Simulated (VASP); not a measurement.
# CdCu2GeSe4 (I-42m) in VASP: single point with PBEsol

Aim: the single point of CdCu2GeSe4 with PBEsol.

Everything below comes from runs of VASP 6.6.1. Logs are shortened: lines on timing, memory, paths and dates and some standing lists are left out, and cuts for length are marked.

**Measured values to compare with.**

From “Specific features of band structure and optical anisotropy of Cu2CdGeSe4 quaternary compounds”, 2013, arxiv:1311.6753, for a bulk crystal of CdCu2GeSe4 at 300 K: band gap 1.2 eV (direct).

The runs below are set against these values where they give the same quantity.

**1. The cell of the first run**

It takes space group I-42m (No. 121, tetragonal). Conventional cell: a = 5.769 Å, b = 5.769 Å, c = 11.093 Å, α = 90.00°, β = 90.00°, γ = 90.00°. Ge (site symmetry -42m) has 4 Se at 2.39 Å within 3.2 Å. Within 3.2 Å of Cu (site symmetry -4) lie 4 Se at 2.42 Å. Within 3.2 Å of Se (site symmetry m) lie 1 Ge at 2.39 Å and 2 Cu at 2.42 Å and 1 Cd at 2.66 Å. Cd (site symmetry -42m) has 4 Se at 2.66 Å within 3.5 Å.

**2. Single point, PBEsol**

File INCAR:

```
SYSTEM = CdCu2GeSe4
PREC = Accurate
ENCUT = 520
EDIFF = 1E-6
ISMEAR = 0
SIGMA = 0.0217
LREAL = .FALSE.
LASPH = .TRUE.
NELM = 100
ALGO = Normal
ISIF = 2
LWAVE = .FALSE.
LCHARG = .FALSE.
GGA = PS
NBANDS = 46
```

File KPOINTS:

```
regular mesh
0
G
  5 5 5
  0 0 0
```

File POSCAR:

```
CdCu2GeSe4
1.0
    0.0000000000      5.7687630000      0.0000000000
    5.7687630000      0.0000000000      0.0000000000
    2.8843810000      2.8843810000     -5.5464200000
Ge Cu Se Cd
1 2 4 1
Direct
    0.5000000000      0.5000000000      0.0000000000
    0.2500000000      0.7500000000      0.5000000000
    0.7500000000      0.2500000000      0.5000000000
    0.4042000000      0.4042000000      0.7326000000
    0.5958000000      0.1368000000      0.2674000000
    0.8632000000      0.8632000000      0.7326000000
    0.1368000000      0.5958000000      0.2674000000
    0.0000000000      0.0000000000      0.0000000000
```

Potentials or basis: VASP PAW PBE potentials, release 64 (Ge_d, Cu, Se, Cd).

On the command line:

```
$ cat potpaw_PBE.64/Ge_d/POTCAR potpaw_PBE.64/Cu/POTCAR potpaw_PBE.64/Se/POTCAR potpaw_PBE.64/Cd/POTCAR > POTCAR
$ mpirun -np 1 vasp_std > vasp.out
```

OUTCAR:

```text
SYSTEM = CdCu2GeSe4
   PREC = Accurate
   ENCUT = 520
   EDIFF = 1E-6
   ISMEAR = 0
   LREAL = .FALSE.
   LASPH = .TRUE.
   NELM = 100
   ISIF = 2
   GGA = PS

 ion  position               nearest neighbor table
   1  0.500  0.500  0.000-   4 2.39   5 2.39   7 2.39   6 2.39
   2  0.250  0.750  0.500-   7 2.42   4 2.42   6 2.42   5 2.42
   3  0.750  0.250  0.500-   5 2.42   4 2.42   6 2.42   7 2.42
   4  0.404  0.404  0.733-   1 2.39   2 2.42   3 2.42   8 2.66
   5  0.596  0.137  0.267-   1 2.39   3 2.42   2 2.42   8 2.66
   6  0.863  0.863  0.733-   1 2.39   2 2.42   3 2.42   8 2.66
   7  0.137  0.596  0.267-   1 2.39   2 2.42   3 2.42   8 2.66
   8  0.000  0.000  0.000-   6 2.66   5 2.66   7 2.66   4 2.66

  LATTYP: Found a body centered tetragonal cell.
 ALAT       =     5.7687630000
 C/A-ratio  =     1.9229148433

  Lattice vectors:

 A1 = (  -2.8843810000,   2.8843820000,   5.5464200000)
 A2 = (   2.8843820000,  -2.8843810000,   5.5464200000)
 A3 = (   2.8843810000,   2.8843810000,  -5.5464200000)

Analysis of symmetry for initial positions (statically):
=====================================================================
 Subroutine PRICEL returns:
 Original cell was already a primitive cell.

 Routine SETGRP: Setting up the symmetry group for a
 body centered tetragonal supercell.

 Subroutine GETGRP returns: Found  8 space group operations
 (whereof  8 operations were pure point group operations)
 out of a pool of 16 trial point group operations.

The static configuration has the point symmetry D_2d.

Analysis of symmetry for dynamics (positions and initial velocities):
=====================================================================
 Subroutine PRICEL returns:
 Original cell was already a primitive cell.

 Routine SETGRP: Setting up the symmetry group for a
 body centered tetragonal supercell.

 Subroutine GETGRP returns: Found  8 space group operations
 (whereof  8 operations were pure point group operations)
 out of a pool of 16 trial point group operations.

The dynamic configuration has the point symmetry D_2d.

 Subroutine INISYM returns: Found  8 space group operations
 (whereof  8 operations are pure point group operations),
 and found     1 'primitive' translations

----------------------------------------------------------------------------------------

                                     Primitive cell

  volume of cell :     184.5772

  direct lattice vectors                    reciprocal lattice vectors
     0.000000000  5.768763000  0.000000000     0.000000000  0.173347388  0.090148224
     5.768763000  0.000000000  0.000000000     0.173347388  0.000000000  0.090148224
     2.884381000  2.884381000 -5.546420000     0.000000000  0.000000000 -0.180296480

  length of vectors
     5.768763000  5.768763000  6.884917016     0.195386845  0.195386845  0.180296480

  position of ions in fractional coordinates (direct lattice)
     0.500000000  0.500000000  0.000000000
     0.250000000  0.750000000  0.500000000
     0.750000000  0.250000000  0.500000000
     0.404200000  0.404200000  0.732600000
     0.595800000  0.136800000  0.267400000
     0.863200000  0.863200000  0.732600000
     0.136800000  0.595800000  0.267400000
     0.000000000  0.000000000  0.000000000

  ion indices of the primitive-cell ions
   primitive index   ion index
                 1           1
                 2           2
                 3           3
                 4           4
                 5           5
                 6           6
                 7           7
                 8           8

----------------------------------------------------------------------------------------

 KPOINTS: regular mesh

Automatic generation of k-mesh.
 Grid dimensions read from file:
 generate k-points for:    5    5    5

 Generating k-lattice:

  Cartesian coordinates                     Fractional coordinates (reciprocal lattice)
     0.000000000  0.034669478  0.018029645     0.200000000  0.000000000  0.000000000
     0.034669478  0.000000000  0.018029645     0.000000000  0.200000000  0.000000000
     0.000000000  0.000000000 -0.036059296     0.000000000  0.000000000  0.200000000

  Length of vectors
     0.039077369  0.039077369  0.036059296

  Shift w.r.t. Gamma in fractional coordinates (k-lattice)
     0.000000000  0.000000000  0.000000000

 Subroutine IBZKPT returns following result:
 ===========================================

 Found     18 irreducible k-points:

 Following reciprocal coordinates:
            Coordinates               Weight
  0.000000  0.000000  0.000000      1.000000
  0.200000  0.000000  0.000000      8.000000
  0.400000  0.000000 -0.000000      8.000000
  0.200000  0.200000  0.000000      8.000000
  0.400000  0.200000 -0.000000     16.000000
 -0.400000  0.200000  0.000000     16.000000
[... 10 lines left out ...]
  0.000000  0.000000  0.400000      2.000000
 -0.200000  0.000000  0.400000      4.000000
   k-points           NKPTS =     18   k-points in BZ     NKDIM =     18   number of bands    NBANDS=     46
   number of dos      NEDOS =    301   number of ions     NIONS =      8
   total plane-waves  NPLWV = 124416
   dimension x,y,z NGX =    48 NGY =   48 NGZ =   54
   dimension x,y,z NGXF=    96 NGYF=   96 NGZF=  108
   ions per type =               1   2   4   1
   NGX,Y,Z   is equivalent  to a cutoff of  13.83, 13.83, 13.04 a.u.
   NGXF,Y,Z  is equivalent  to a cutoff of  27.67, 27.67, 26.08 a.u.
 SYSTEM =  CdCu2GeSe4
   PREC   = accura    normal or accurate (medium, high low for compatibility)
   ISTART =      0    job   : 0-new  1-cont  2-samecut
   ICHARG =      2    charge: 1-file 2-atom 10-const
   ISPIN  =      1    spin polarized calculation?
   LNONCOLLINEAR =      F non collinear calculations
   LSORBIT =      F    spin-orbit coupling
   LASPH  =      T    aspherical Exc in radial PAW
   ENCUT  =  520.0 eV  38.22 Ry    6.18 a.u.  10.73 10.73 12.80*2*pi/ulx,y,z
   NELM   =    100;   NELMIN=  2; NELMDL= -5     # of ELM steps
   EDIFF  = 0.1E-05   stopping-criterion for ELM
   LREAL  =      F    real-space projection
   EDIFFG = 0.1E-04   stopping-criterion for IOM
   NSW    =      0    number of steps for IOM
   IBRION =     -1    ionic relax: 0-MD 1-quasi-New 2-CG
   NFREE  =      0    steps in history (QN), initial steepest desc. (CG)
   ISIF   =      2    stress and relaxation
   ISYM   =      2    0-nonsym 1-usesym 2-fastsym
   POTIM  = 0.5000    time-step for ionic-motion
   TEBEG  =    0.0;   TEEND  =   0.0 temperature during run
   PSTRESS=    0.0 pullay stress
   NELECT =      72.0000    total number of electrons
   NUPDOWN=      -1.0000    fix difference up-down
   EMIN   =  10.00;   EMAX   =-10.00  energy-range for DOS
   EFERMI =   0.00;   METHOD = LEGACY
   ISMEAR =     0;   SIGMA  =   0.02  broadening in eV -4-tet -1-fermi 0-gaus
   EFERMI_NEDOS =   21; number of points for ismear=-14 and -15
   IALGO  =     38    algorithm
   IMIX   =      4    mixing-type and parameters
     AMIX     =   0.40;   BMIX     =  1.00
     AMIX_MAG =   1.60;   BMIX_MAG =  1.00
  volume/ion in A,a.u.               =      23.07       155.70
  Fermi-wavevector in a.u.,A,eV,Ry     =   1.196170  2.260434 19.467528  1.430823
  Thomas-Fermi vector in A             =   2.332117
   LORBIT       =      0    0 simple, 1 ext, 2 COOP (PROOUT), +10 PAW based schemes
   GGA     = PS    functional components
   LHFCALC =     F    Hartree Fock is set to
   AEXX    =    0.0000 exact exchange contribution
   IVDW    =     0    specifies the selected vdW correction
   LEPSILON=     F    determine dielectric tensor
   LRPA    =     F    only Hartree local field effects (RPA)
 non-spin polarized calculation
 Gauss-broadening in eV      SIGMA  =   0.02
  energy-cutoff  :      520.00
  volume of cell :      184.58
 maximum number of plane-waves:      4988
 NGX is ok and might be reduce to    48
   NGX = 21   NGY = 21   NGZ = 25

 number of electron      71.9999985 magnetization

 Free energy of the ion-electron system (eV)
  ---------------------------------------------------
  ext. energy  EPLUGINS =         0.00000000
  ---------------------------------------------------
  free energy    TOTEN  =       -32.65347180 eV

  energy without entropy =      -32.65322360  energy(sigma->0) =      -32.65334770

 E-fermi :   3.2811     XC(G=0):  -9.6851

 val. band max:        3.2783664648   @ k =   0.0000   0.0000   0.0000
 cond. band min:       3.9888080169   @ k =   0.4000   0.4000  -0.0000
 fundamental gap:      0.7104415520
 Fermi energy:         3.2811336464

 k-point     1 :       0.0000    0.0000    0.0000
  band No.  band energies     occupation
      1     -22.1087      2.00000
      2     -22.1087      2.00000
      3     -22.1006      2.00000
      4     -22.0754      2.00000
      5     -22.0724      2.00000
      6     -11.3041      2.00000
[... 38 lines left out ...]
     45       8.0746      0.00000
     46       9.7381      0.00000

 k-point     2 :       0.2000    0.0000    0.0000
  band No.  band energies     occupation
      1     -22.1087      2.00000
      2     -22.1087      2.00000
      3     -22.1006      2.00000
      4     -22.0754      2.00000
      5     -22.0724      2.00000
      6     -11.2095      2.00000
[... 38 lines left out ...]
     45       8.3633      0.00000
     46       9.2008      0.00000

 k-point     3 :       0.4000    0.0000   -0.0000
  band No.  band energies     occupation
      1     -22.1088      2.00000
      2     -22.1087      2.00000
      3     -22.1007      2.00000
      4     -22.0754      2.00000
      5     -22.0724      2.00000
      6     -11.0041      2.00000
[... 724 lines left out ...]
     45       8.8862      0.00000
     46       8.8862      0.00000

 k-point    18 :      -0.2000    0.0000    0.4000
  band No.  band energies     occupation
      1     -22.1087      2.00000
      2     -22.1087      2.00000
      3     -22.1006      2.00000
      4     -22.0754      2.00000
      5     -22.0724      2.00000
      6     -10.8932      2.00000
[... 38 lines left out ...]
     45       8.5133      0.00000
     46       9.0014      0.00000

------------------------ aborting loop because EDIFF is reached ----------------------------------------

  FORCE on cell =-STRESS in cart. coord.  units (eV):
  Direction    XX          YY          ZZ          XY          YZ          ZX
  --------------------------------------------------------------------------------------
  -------------------------------------------------------------------------------------
  Total       -1.0043902     -1.0043902     -0.6188191     -0.0000000     -0.0000001     -0.0000001
  in kB       -8.7183622     -8.7183622     -5.3715072     -0.0000000     -0.0000005     -0.0000005
  external PRESSURE =      -7.6027439 kB  Pullay stress =       0.0000000 kB

 VOLUME and BASIS-vectors are now :
 -----------------------------------------------------------------------------
  energy-cutoff  :      520.00
  volume of cell :      184.58
      direct lattice vectors                 reciprocal lattice vectors
     0.000000000  5.768763000  0.000000000     0.000000000  0.173347388  0.090148224
     5.768763000  0.000000000  0.000000000     0.173347388  0.000000000  0.090148224
     2.884381000  2.884381000 -5.546420000     0.000000000  0.000000000 -0.180296480

 POSITION                                       TOTAL-FORCE (eV/Angst)
 -----------------------------------------------------------------------------------
      2.88438      2.88438      0.00000        -0.000000      0.000000      0.000000
      5.76876      2.88438     -2.77321        -0.000000      0.000000      0.000000
      2.88438      5.76876     -2.77321        -0.000000      0.000000      0.000000
      4.44483      4.44483     -4.06331        -0.174663     -0.174663      0.353748
      1.56045      4.20831     -1.48311        -0.174663      0.174663     -0.353748
      7.09269      7.09269     -4.06331         0.174663      0.174663      0.353748
      4.20831      1.56045     -1.48311         0.174663     -0.174663     -0.353748
      0.00000      0.00000      0.00000        -0.000000      0.000000      0.000000
 -----------------------------------------------------------------------------------
    total drift:                                0.000031      0.000031      0.000003

  FREE ENERGIE OF THE ION-ELECTRON SYSTEM (eV)
  ---------------------------------------------------
  free  energy   TOTEN  =       -32.6534717958 eV

  energy  without entropy=      -32.6532235995  energy(sigma->0) =      -32.65334770
```

Run time: 2.6 min. Hardware: 1 thread of Oxide Virtual Turin-like, shared host; peak memory 0.41 GiB.

What came out:

| Item | Value |
| --- | --- |
| Free energy | -32.6535 eV |
| Pressure | -0.8 GPa |
| Largest force | 0.431 eV/Å |
| Band gap on the k mesh | zero (filled and empty bands touch) |

Forces on the atoms (eV/Å):
```
Ge   0.000  0.000  0.000
Cu   0.000  0.000  0.000
Cu   0.000  0.000  0.000
Se  -0.175 -0.175  0.354
Se  -0.175  0.175 -0.354
Se   0.175  0.175  0.354
Se   0.175 -0.175 -0.354
Cd   0.000  0.000  0.000
```

Stress tensor (GPa, compression positive):
```
-0.87  0.00  0.00
 0.00 -0.87  0.00
 0.00  0.00 -0.54
```

Levels at points of the mesh, in eV from the Fermi level:
```
           k point  band 33  band 34  band 35  band 36  band 37  band 38  band 39  band 40
(0.00, 0.00, 0.00)    -1.63    -0.16    -0.02     0.00     0.00     1.74     2.82     2.96
```

Caveat: the PAW data sets were made with another functional, which shifts forces and pressure a little.

**3. Against experiment**

Step 2. A measured gap of CdCu2GeSe4 is 1.2 eV (direct; 300 K; “Specific features of band structure and optical anisotropy of Cu2CdGeSe4 quaternary compounds”, 2013, arxiv:1311.6753); the calculated 0.00 eV misses it by -1.20 eV. So large a miss can be the level of theory's own, or it may mean another phase, state or a wrong row. Spin-orbit coupling on Cd, Ge, Se is left out. The value is that of PBEsol on a finite k mesh, which can miss the band edges, without temperature or zero-point motion. Semilocal functionals fall short of measured gaps as a rule.
